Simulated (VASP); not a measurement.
# A VASP study of ScGa3 (LDA): structure first, properties next, part 2 of 2

Aim: relax ScGa3 with LDA, compute its properties on that cell and hold them against experiment. The start is a cell from a database of measured crystal structures.

VASP 6.6.1; LDA; plane waves and PAW (Sc_sv, Ga_d).

So far. Step 6 (Band structure (LDA)): There is no gap at this level. Step 7 (Total and projected DOS (LDA)): The finer mesh and the other smearing move the Fermi level by +0.02 eV from the 7×7×7 run, a small shift, which tests the Fermi level alone. Of the states within 0.3 eV of the Fermi level, the largest shares in the PAW spheres are Sc d 25 %, Ga p 23 % and Ga s 14 %. The rest lies in smaller channels or between the spheres. The relaxed cell has a = 3.992 Å (conventional setting).

## 8. Zone-centre phonons (LDA)

Zone-centre modes test whether the atoms sit at a minimum within this cell. IBRION = 8 takes the force constants from linear response, which needs tightly converged orbitals.

File INCAR:

```
SYSTEM = ScGa3
PREC = Accurate
ENCUT = 400
EDIFF = 1E-08
NELM = 100
ISMEAR = 1
SIGMA = 0.2
LREAL = .FALSE.
ALGO = Normal
GGA = CA
NBANDS = 31
LASPH = .TRUE.
LORBIT = 11
LWAVE = .FALSE.
LCHARG = .FALSE.
KPAR = 4
IBRION = 8
ISIF = 2
```

File POSCAR:

```
ScGa3
1.0
    3.9918721828      0.0000000000      0.0000000000
    0.0000000000      3.9918721828      0.0000000000
    0.0000000000      0.0000000000      3.9918721828
Sc Ga
1 3
Direct
    0.0000000000      0.0000000000      0.0000000000
    0.0000000000      0.5000000000      0.5000000000
    0.5000000000      0.0000000000      0.5000000000
    0.5000000000      0.5000000000      0.0000000000
```

File KPOINTS:

```
Automatic mesh
0
Gamma
10 10 10
0 0 0
```

The projector-augmented-wave data sets are Sc_sv and Ga_d (LDA family, release 64).

Command:

```bash
$ mpirun -np 4 vasp_std
```

Run time: 5.6 min. Hardware: 4 MPI ranks of Intel Xeon Platinum 8488C (Sapphire Rapids), shared host; peak memory 2.5 GiB; 22 min of CPU time.

Energies printed during the response cycles are not total energies of the cell.

This step gave:

```yaml
bands: 31
pressure_of_the_cell: 0.3357 GPa
largest_force_of_the_cell: 0 eV/Å
fermi_energy: 6.989 eV
```

Modes at Γ, with each element's share of the kinetic energy:

| mode | frequency (cm⁻¹) | symmetry | Sc % | Ga % |
| --- | --- | --- | --- | --- |
| 1 | -0.5 | acoustic | 18 | 82 |
| 2 | -0.5 | acoustic | 18 | 82 |
| 3 | -0.5 | acoustic | 18 | 82 |
| 4 | 141.0 | T2u | 0 | 100 |
| 5 | 141.0 | T2u | 0 | 100 |
| 6 | 141.0 | T2u | 0 | 100 |
| 7 | 141.8 | T1u | 13 | 87 |
| 8 | 141.8 | T1u | 13 | 87 |
| 9 | 141.8 | T1u | 13 | 87 |
| 10 | 268.7 | T1u | 69 | 31 |
| 11 | 268.7 | T1u | 69 | 31 |
| 12 | 268.7 | T1u | 69 | 31 |

Displacements in mode 6 (141.0 cm⁻¹), the largest set to 1:
```
Sc1  0.00  0.00  0.00
Ga2  0.00  0.51 -1.00
Ga3  0.00  0.00  1.00
Ga4  0.00 -0.51  0.00
```

Displacements in mode 12 (268.7 cm⁻¹), the largest set to 1:
```
Sc1  0.04  1.00  0.06
Ga2  0.00 -0.38 -0.02
Ga3 -0.02  0.11 -0.02
Ga4 -0.02 -0.38  0.01
```

The three acoustic modes lie within 0.5 cm⁻¹ of zero, and all others are real. By the characters of their eigenvectors the optical modes sort into (cm⁻¹) infrared active: T1u 142, T1u 269; silent: T2u 141.

## 9. Optical spectrum (LDA)

LOPTICS sums transitions from filled to empty bands. NBANDS is raised for it.

File INCAR:

```
SYSTEM = ScGa3
PREC = Accurate
ENCUT = 400
EDIFF = 1E-06
NELM = 100
ISMEAR = 1
SIGMA = 0.2
LREAL = .FALSE.
ALGO = Normal
GGA = CA
NBANDS = 57
LASPH = .TRUE.
LORBIT = 11
LWAVE = .FALSE.
LCHARG = .FALSE.
KPAR = 4
LOPTICS = .TRUE.
NEDOS = 1500
CSHIFT = 0.1
```

POSCAR is that of step 8.

KPOINTS is that of step 8.

Command:

```bash
$ mpirun -np 4 vasp_std
```

Wall time 39 s (4 MPI ranks); peak memory 1.4 GiB; 2.6 min of CPU time.

These are independent-particle spectra without excitons or local fields, and fine structure depends on the mesh and on CSHIFT. The intraband (Drude) part is not in this spectrum.

Numbers from this step:

```
SCF cycles              : 12
bands                   : 57
energy at zero smearing : -19.83 eV
pressure                : 0.2661 GPa
```

The imaginary dielectric function, xx has structure finer than the step of the table below, so its rows give means over 1 eV, whole bins alone (the curve runs from 0 to 24.9 eV). Peaks (eV: height): 0.8: 23.4, 1.8: 46.9.

The imaginary dielectric function, xx by photon energy; means over each step:

photon energy (eV), imaginary dielectric function, xx and a bar:
```
        1       20.7 ##################
        2       34.9 ##############################
        3       15.9 ##############
        4       11.7 ##########
        5       10.4 #########
        6        6.7 ######
        7        3.1 ###
        8        1.7 #
        9        1.1 #
       10        0.6 
       11        0.4 
       12        0.2 
       13        0.2 
       14        0.1 
       15        0.2 
       16        0.3 
       17        0.3 
       18        0.2 
       19        0.2 
       20        0.2 
       21        0.2 
       22        0.2 
       23        0.3 
       24        0.2
```

Real dielectric function, xx against photon energy:

photon energy (eV), real dielectric function, xx and a bar from the least value:
```
        0       42.2 ##############################
        1       29.8 ######################
        2       -0.5 ###
        3       -3.1 ##
        4        0.6 ####
        5       -5.5 
        6       -5.5 
        7       -4.6 #
        8       -3.3 #
        9       -2.2 ##
       10       -1.6 ##
       11       -1.0 ###
       12       -0.6 ###
       13       -0.2 ###
       14        0.0 ####
       15        0.3 ####
       16        0.3 ####
       17        0.5 ####
       18        0.5 ####
       19        0.6 ####
       20        0.7 ####
       21        0.7 ####
       22        0.8 ####
       23        0.8 ####
       24        0.8 ####
```

## 10. What came out

| Property | Result |
| --- | --- |
| relaxed volume | 15.90 Å³/atom |
| relaxed conventional cell a, b, c | 3.992, 3.992, 3.992 Å |
| space group after relaxing, within 0.02 Å | Pm-3m (No. 221) |
| band gap | none, a metal |
| DOS at the Fermi level | 1.87 states/eV/cell |
| highest zone-centre mode | 269 cm⁻¹ |

With LDA, ScGa3 relaxes to 15.90 Å³/atom in space group Pm-3m (held by the symmetry of the run) and comes out as a metal. Against the listed cell the volume lies -7.4 %. Band structure (LDA): Of the bands kept, 2 cross the Fermi level on this path. Zone-centre phonons (LDA): The highest mode in this list at Γ, 268.7 cm⁻¹, has its largest share on Sc (69 % of the kinetic energy). Spin-orbit coupling is left out; it would split some degenerate bands. The k-sampling is coarse for a metal, so the Fermi level, pressures and the shape of the cell carry errors. Modes at Γ alone can't show that the crystal is stable at other wave vectors. No search among competing phases was made, and a listed structure need not be the one stable at ambient conditions. All values are for a static lattice at zero temperature.

Comparison with the measured values:

| quantity | measured | LDA |
| --- | --- | --- |
| lattice constant a (Å) | 4.0919 | 3.992 (-2.4 %) |

Measured values from arxiv:1205.6836 (2012).

Verdict: The lattice constant a is off by -2.4 %: a clear miss. The grades are ours: good and fair within 0.7 and 1.5 % for the lattice constant a. Zero-point motion and thermal expansion are not in the computed lattice constants.

[Lines on the potential files, build, host, timing and source positions are cut from VASP's logs without a mark.]

[Logs are printed without paths, hosts, clocks, repeated set-up lines and the standing remarks that a program may print on its own settings, such as how far it seeks lower states.]

[Hosts, paths, dates, database ids (printed as entryN), source tags and the programs' standing remarks are cut or masked in the printed files.]

[A measured line is paired with the nearest computed mode of its activity, which favours agreement.]

[In band tables of VASP the shares of atoms and orbitals are scaled to a sum of 1 inside the atoms' spheres.]
